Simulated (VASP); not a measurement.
# Tl3CO in VASP: notebook

The runs below take Tl3CO through single point, with PBEsol.

Everything below comes from runs of VASP 6.6.1. Logs are shortened: lines on timing, memory, paths and dates and some standing lists are left out, and cuts for length are marked.

## (1) The cell of the first run

The cell holds a slab with vacuum, 5 atoms: a = 3.335 Å, b = 3.335 Å, c = 25.596 Å, α = 90.00°, β = 90.00°, γ = 109.47°.

## (2) Single point, PBEsol

INCAR reads:

```
SYSTEM = Tl3CO
PREC     = Accurate       ! precision mode
ENCUT    = 520            ! plane-wave cutoff, eV
EDIFF    = 1E-7           ! SCF threshold, eV
ISMEAR   = 0              ! smearing method
SIGMA    = 0.1            ! smearing width, eV
LREAL    = .False.        ! projectors in reciprocal space
LASPH    = .True.         ! aspherical terms in the spheres
NELM     = 100            ! most SCF steps
ALGO     = Normal         ! electronic algorithm
ISIF     = 2              ! what is computed and relaxed
LWAVE    = .False.        ! write WAVECAR
LCHARG   = .False.        ! write CHGCAR
LDIPOL   = .True.       
IDIPOL   = 3            
DIPOL    = 0.5 0.5 0.540
GGA      = PS             ! functional
NBANDS   = 32             ! bands
```

KPOINTS reads:

```
regular mesh
0
Gamma
  9 9 1
  0 0 0
```

POSCAR reads:

```
Tl3CO
1.0
    3.3348130718      0.0000000000      0.0000000000
   -1.1116043573      3.1440919161      0.0000000000
    0.0000000000      0.0000000000     25.5957269424
Tl C O
3 1 1
Direct
    0.5000000000      0.5000000000      0.3320866807
    0.0000000000      0.0000000000      0.4380824082
    0.5000000000      0.5000000000      0.5467332663
    0.5000000000      0.5000000000      0.6690264208
    0.5000000000      0.5000000000      0.7134292642
```

Potentials or basis: VASP PAW PBE potentials, release 64 (Tl_d, C, O).

On the command line:

```sh
$ cat potpaw_PBE.64/Tl_d/POTCAR potpaw_PBE.64/C/POTCAR potpaw_PBE.64/O/POTCAR > POTCAR
$ mpirun -np 1 vasp_std > vasp.out
```

OUTCAR:

```text
SYSTEM = Tl3CO
   PREC = Accurate
   ENCUT = 520
   EDIFF = 1E-7
   ISMEAR = 0
   LREAL = .False.
   LASPH = .True.
   NELM = 100
   ISIF = 2
   GGA = PS

 ion  position               nearest neighbor table
   1  0.500  0.500  0.332-   2 3.33   2 3.33   2 3.84   2 3.84
   2  0.000  0.000  0.438-   1 3.33   1 3.33   3 3.38   3 3.38   1 3.84   1 3.84   3 3.89   3 3.89

   3  0.500  0.500  0.547-   2 3.38   2 3.38   2 3.89   2 3.89
   4  0.500  0.500  0.669-   5 1.14
   5  0.500  0.500  0.713-   4 1.14

  LATTYP: Found a base centered orthorhombic cell.
 ALAT       =     3.8507104494
 B/A-ratio  =     1.4142135624
 C/A-ratio  =     6.6470141754

  Lattice vectors:

 A1 = (   3.3348130718,   0.0000000000,   0.0000000000)
 A2 = (  -1.1116043573,   3.1440919161,   0.0000000000)
 A3 = (   0.0000000000,   0.0000000000,  25.5957269424)

Analysis of symmetry for initial positions (statically):
=====================================================================
 Subroutine PRICEL returns:
 Original cell was already a primitive cell.

 Routine SETGRP: Setting up the symmetry group for a
 base centered orthorhombic supercell.

 Subroutine GETGRP returns: Found  4 space group operations
 (whereof  4 operations were pure point group operations)
 out of a pool of  8 trial point group operations.

The static configuration has the point symmetry C_2v.

Analysis of symmetry for dynamics (positions and initial velocities):
=====================================================================
 Subroutine PRICEL returns:
 Original cell was already a primitive cell.

 Routine SETGRP: Setting up the symmetry group for a
 base centered orthorhombic supercell.

 Subroutine GETGRP returns: Found  4 space group operations
 (whereof  4 operations were pure point group operations)
 out of a pool of  8 trial point group operations.

The dynamic configuration has the point symmetry C_2v.

 Subroutine INISYM returns: Found  4 space group operations
 (whereof  4 operations are pure point group operations),
 and found     1 'primitive' translations

----------------------------------------------------------------------------------------

                                     Primitive cell

  volume of cell :     268.3701

  direct lattice vectors                    reciprocal lattice vectors
     3.334813072  0.000000000  0.000000000     0.299866883  0.106018953  0.000000000
    -1.111604357  3.144091916  0.000000000     0.000000000  0.318056859  0.000000000
     0.000000000  0.000000000 25.595726942     0.000000000  0.000000000  0.039069021

  length of vectors
     3.334813072  3.334813072 25.595726942     0.318056859  0.318056859  0.039069021

  position of ions in fractional coordinates (direct lattice)
     0.500000000  0.500000000  0.332086681
     0.000000000  0.000000000  0.438082408
     0.500000000  0.500000000  0.546733266
     0.500000000  0.500000000  0.669026421
     0.500000000  0.500000000  0.713429264

  ion indices of the primitive-cell ions
   primitive index   ion index
                 1           1
                 2           2
                 3           3
                 4           4
                 5           5

----------------------------------------------------------------------------------------

 KPOINTS: regular mesh

Automatic generation of k-mesh.
 Grid dimensions read from file:
 generate k-points for:    9    9    1

 Generating k-lattice:

  Cartesian coordinates                     Fractional coordinates (reciprocal lattice)
     0.033318543  0.011779884  0.000000000     0.111111111  0.000000000  0.000000000
     0.000000000  0.035339651  0.000000000     0.000000000  0.111111111  0.000000000
     0.000000000  0.000000000  0.039069021     0.000000000  0.000000000  1.000000000

  Length of vectors
     0.035339651  0.035339651  0.039069021

  Shift w.r.t. Gamma in fractional coordinates (k-lattice)
     0.000000000  0.000000000  0.000000000

 Subroutine IBZKPT returns following result:
 ===========================================

 Found     25 irreducible k-points:

 Following reciprocal coordinates:
            Coordinates               Weight
  0.000000  0.000000  0.000000      1.000000
  0.111111  0.000000  0.000000      4.000000
  0.222222  0.000000  0.000000      4.000000
  0.333333  0.000000  0.000000      4.000000
  0.444444  0.000000  0.000000      4.000000
  0.111111  0.111111  0.000000      2.000000
[... 16 lines left out ...]
 -0.333333  0.333333  0.000000      2.000000
  0.444444  0.444444  0.000000      2.000000
   k-points           NKPTS =     25   k-points in BZ     NKDIM =     25   number of bands    NBANDS=     32
   number of dos      NEDOS =    301   number of ions     NIONS =      5
   total plane-waves  NPLWV = 150528
   dimension x,y,z NGX =    28 NGY =   28 NGZ =  192
   dimension x,y,z NGXF=    56 NGYF=   56 NGZF=  384
   ions per type =               3   1   1
   NGX,Y,Z   is equivalent  to a cutoff of  13.96, 13.96, 12.47 a.u.
   NGXF,Y,Z  is equivalent  to a cutoff of  27.92, 27.92, 24.94 a.u.
 SYSTEM =  Tl3CO
   PREC   = accura    normal or accurate (medium, high low for compatibility)
   ISTART =      0    job   : 0-new  1-cont  2-samecut
   ICHARG =      2    charge: 1-file 2-atom 10-const
   ISPIN  =      1    spin polarized calculation?
   LNONCOLLINEAR =      F non collinear calculations
   LSORBIT =      F    spin-orbit coupling
   LASPH  =      T    aspherical Exc in radial PAW
   ENCUT  =  520.0 eV  38.22 Ry    6.18 a.u.   6.20  6.20 47.59*2*pi/ulx,y,z
   NELM   =    100;   NELMIN=  2; NELMDL= -5     # of ELM steps
   EDIFF  = 0.1E-06   stopping-criterion for ELM
   LREAL  =      F    real-space projection
   EDIFFG = 0.1E-05   stopping-criterion for IOM
   NSW    =      0    number of steps for IOM
   IBRION =     -1    ionic relax: 0-MD 1-quasi-New 2-CG
   NFREE  =      0    steps in history (QN), initial steepest desc. (CG)
   ISIF   =      2    stress and relaxation
   ISYM   =      2    0-nonsym 1-usesym 2-fastsym
   POTIM  = 0.5000    time-step for ionic-motion
   TEBEG  =    0.0;   TEEND  =   0.0 temperature during run
   PSTRESS=    0.0 pullay stress
   NELECT =      49.0000    total number of electrons
   NUPDOWN=      -1.0000    fix difference up-down
   EMIN   =  10.00;   EMAX   =-10.00  energy-range for DOS
   EFERMI =   0.00;   METHOD = LEGACY
   ISMEAR =     0;   SIGMA  =   0.10  broadening in eV -4-tet -1-fermi 0-gaus
   EFERMI_NEDOS =   21; number of points for ismear=-14 and -15
   IALGO  =     38    algorithm
   IMIX   =      4    mixing-type and parameters
     AMIX     =   0.40;   BMIX     =  1.00
     AMIX_MAG =   1.60;   BMIX_MAG =  1.00
  volume/ion in A,a.u.               =      53.67       362.21
  Fermi-wavevector in a.u.,A,eV,Ry     =   0.928743  1.755069 11.735885  0.862563
  Thomas-Fermi vector in A             =   2.054952
   LORBIT       =      0    0 simple, 1 ext, 2 COOP (PROOUT), +10 PAW based schemes
   GGA     = PS    functional components
   LHFCALC =     F    Hartree Fock is set to
   AEXX    =    0.0000 exact exchange contribution
   IVDW    =     0    specifies the selected vdW correction
   LEPSILON=     F    determine dielectric tensor
   LRPA    =     F    only Hartree local field effects (RPA)
 non-spin polarized calculation
 Gauss-broadening in eV      SIGMA  =   0.10
  energy-cutoff  :      520.00
  volume of cell :      268.37
 maximum number of plane-waves:      7257
 NGX is ok and might be reduce to    28
   NGX = 13   NGY = 13   NGZ = 95

 dipolmoment           0.000000      0.000000     -0.002550 electrons x Angstroem

 number of electron      48.9999995 magnetization

 dipolmoment           0.000000      0.000000      0.013622 electrons x Angstroem

 Free energy of the ion-electron system (eV)
  ---------------------------------------------------
  ext. energy  EPLUGINS =         0.00000000
  ---------------------------------------------------
  free energy    TOTEN  =       -22.62255158 eV

  energy without entropy =      -22.61607264  energy(sigma->0) =      -22.61931211

 E-fermi :  -0.0119     XC(G=0):  -4.8387

 val. band max:       -0.0522087995   @ k =  -0.4444   0.2222   0.0000
 cond. band min:       0.0860899995   @ k =   0.4444   0.3333   0.0000
 fundamental gap:      0.1382987990
 Fermi energy:        -0.0118775156

 k-point     1 :       0.0000    0.0000    0.0000
  band No.  band energies     occupation
      1     -25.6855      2.00000
      2     -11.7351      2.00000
      3     -11.6901      2.00000
      4     -11.6425      2.00000
      5     -11.5958      2.00000
      6     -11.5905      2.00000
[... 24 lines left out ...]
     31       5.2069      0.00000
     32       5.7887      0.00000

 k-point     2 :       0.1111    0.0000    0.0000
  band No.  band energies     occupation
      1     -25.6767      2.00000
      2     -11.7170      2.00000
      3     -11.6403      2.00000
      4     -11.6307      2.00000
      5     -11.5918      2.00000
      6     -11.5647      2.00000
[... 24 lines left out ...]
     31       4.9579      0.00000
     32       5.3080      0.00000

 k-point     3 :       0.2222    0.0000    0.0000
  band No.  band energies     occupation
      1     -25.6545      2.00000
      2     -11.7079      2.00000
      3     -11.6526      2.00000
      4     -11.6177      2.00000
      5     -11.5632      2.00000
      6     -11.5241      2.00000
[... 24 lines left out ...]
     31       4.5241      0.00000
     32       4.9469      0.00000

 k-point     4 :       0.3333    0.0000    0.0000
  band No.  band energies     occupation
      1     -25.6290      2.00000
      2     -11.7222      2.00000
      3     -11.6898      2.00000
      4     -11.6504      2.00000
      5     -11.6048      2.00000
      6     -11.5590      2.00000
[... 654 lines left out ...]
     31       3.1385      0.00000
     32       3.9933      0.00000

 k-point    23 :      -0.3333    0.3333    0.0000
  band No.  band energies     occupation
      1     -25.5934      2.00000
      2     -11.6443      2.00000
      3     -11.5994      2.00000
      4     -11.5827      2.00000
      5     -11.5563      2.00000
      6     -11.4744      2.00000
[... 24 lines left out ...]
     31       3.7571      0.00000
     32       4.2507      0.00000

 k-point    24 :       0.4444    0.4444    0.0000
  band No.  band energies     occupation
      1     -25.5643      2.00000
      2     -11.7008      2.00000
      3     -11.6791      2.00000
      4     -11.6424      2.00000
      5     -11.6189      2.00000
      6     -11.5452      2.00000
[... 24 lines left out ...]
     31       3.1552      0.00000
     32       3.7368      0.00000

 [... further k-points ...]

------------------------ aborting loop because EDIFF is reached ----------------------------------------

 vacuum level on the upper side and lower side of the slab       (xc-potential included)         0.102        -0.172

  FORCE on cell =-STRESS in cart. coord.  units (eV):
  Direction    XX          YY          ZZ          XY          YZ          ZX
  --------------------------------------------------------------------------------------
  -------------------------------------------------------------------------------------
  Total       -0.8930220     -1.0499284      1.0788860     -0.2218992      0.0000000      0.0000000
  in kB       -5.3313663     -6.2681021      6.4409799     -1.3247446      0.0000000      0.0000000
  external PRESSURE =      -1.7194961 kB  Pullay stress =       0.0000000 kB

 VOLUME and BASIS-vectors are now :
 -----------------------------------------------------------------------------
  energy-cutoff  :      520.00
  volume of cell :      268.37
      direct lattice vectors                 reciprocal lattice vectors
     3.334813072  0.000000000  0.000000000     0.299866883  0.106018953  0.000000000
    -1.111604357  3.144091916  0.000000000     0.000000000  0.318056859  0.000000000
     0.000000000  0.000000000 25.595726942     0.000000000  0.000000000  0.039069021

 POSITION                                       TOTAL-FORCE (eV/Angst)
 -----------------------------------------------------------------------------------
      1.11160      1.57205      8.50000         0.000000      0.000000      0.002525
      0.00000      0.00000     11.21304        -0.000000      0.000000     -0.002564
      1.11160      1.57205     13.99404         0.000000      0.000000     -0.004280
      1.11160      1.57205     17.12422        -0.000000      0.000000     -1.020051
      1.11160      1.57205     18.26074         0.000000      0.000000      1.024370
 -----------------------------------------------------------------------------------
    total drift:                                0.000000      0.000000     -0.001565

  FREE ENERGIE OF THE ION-ELECTRON SYSTEM (eV)
  ---------------------------------------------------
  free  energy   TOTEN  =       -22.6225515754 eV

  energy  without entropy=      -22.6160726420  energy(sigma->0) =      -22.61931211

 vacuum level on the upper side and lower side of the slab         4.047         3.762
```

Run time: 12 min. Hardware: 1 thread of AMD EPYC 7R13, shared host; peak memory 0.52 GiB.

Results:

```
Free energy            : -22.6226 eV
Largest force          : 1.024 eV/Å
Band gap on the k mesh : zero (an odd number of electrons rules out a gap without spin polarisation)
```

Forces in eV/Å, atoms in the order of the input:
```
Tl   0.000  0.000  0.003
Tl   0.000  0.000 -0.003
Tl   0.000  0.000 -0.004
C    0.000  0.000 -1.020
O    0.000  0.000  1.024
```

Levels at points of the mesh, in eV from the Fermi level:
```tsv
k point	band 22	band 23	band 24	band 25	band 26	band 27
(0.00, 0.00, 0.00)	-6.73	-5.72	-1.49	1.46	2.38	2.64
```

Caveat: the PAW data sets were made with another functional, which shifts forces and pressure a little; spin-orbit coupling is left out, which moves the levels of the heavy elements.

## (3) Single point, PBEsol

INCAR reads:

```
PREC = Accurate ; ENCUT = 520
EDIFF = 1E-6 ; ISMEAR = 0
SIGMA = 0.1 ; LREAL = F
LASPH = T ; NELM = 80
ALGO = Normal ; ISIF = 2
LWAVE = F ; LCHARG = F
LDIPOL = T ; IDIPOL = 3
DIPOL = 0.5 0.5 0.534 ; GGA = PS
NBANDS = 32
```

KPOINTS reads:

```
Automatic mesh
0
Gamma
  9 9 1
```

POSCAR reads:

```
Tl3CO
1.0
    3.3348130718      0.0000000000      0.0000000000
   -1.1116043573      3.1440919161      0.0000000000
    0.0000000000      0.0000000000     25.5957269424
Tl C O
3 1 1
Direct
    0.5000000000      0.5000000000      0.3320866807
   -0.0148785656      0.0148785656      0.4394734166
    0.5071485821      0.4928514179      0.5466451365
    0.0053147094      0.9946852906      0.6540429463
    0.0131103939      0.9868896061      0.6984697505
```

Potentials or basis: VASP PAW PBE potentials, release 64 (Tl_d, C, O).

On the command line:

```sh
$ cat potpaw_PBE.64/Tl_d/POTCAR potpaw_PBE.64/C/POTCAR potpaw_PBE.64/O/POTCAR > POTCAR
$ mpirun -np 1 vasp_std > vasp.out
```

Wall time 11 min (1 thread of AMD EPYC 7R13, shared host); peak memory 0.5 GiB.

The run converged. Its results:

- Free energy: -22.6339 eV
- Largest force: 0.990 eV/Å
- Band gap on the k mesh: zero (an odd number of electrons rules out a gap without spin polarisation)

Forces in eV/Å, atoms in the order of the input:
```
Tl  -0.001  0.000  0.001
Tl   0.003 -0.002  0.008
Tl  -0.003  0.002 -0.005
C   -0.031  0.022 -0.989
O    0.031 -0.022  0.985
```

Levels at points of the mesh, in eV from the Fermi level:
```tsv
k point	band 20	band 21	band 22	band 23	band 24	band 25	band 26	band 27	band 28	band 29
(0.00, 0.00, 0.00)	-7.44	-7.30	-6.69	-5.34	-1.30	1.73	2.64	2.95	3.77	4.09
```

Caveat: the PAW data sets were made with another functional, which shifts forces and pressure a little; spin-orbit coupling is left out, which moves the levels of the heavy elements.

The gap in the log of VASP goes by the Fermi energy; the results here count the filled bands.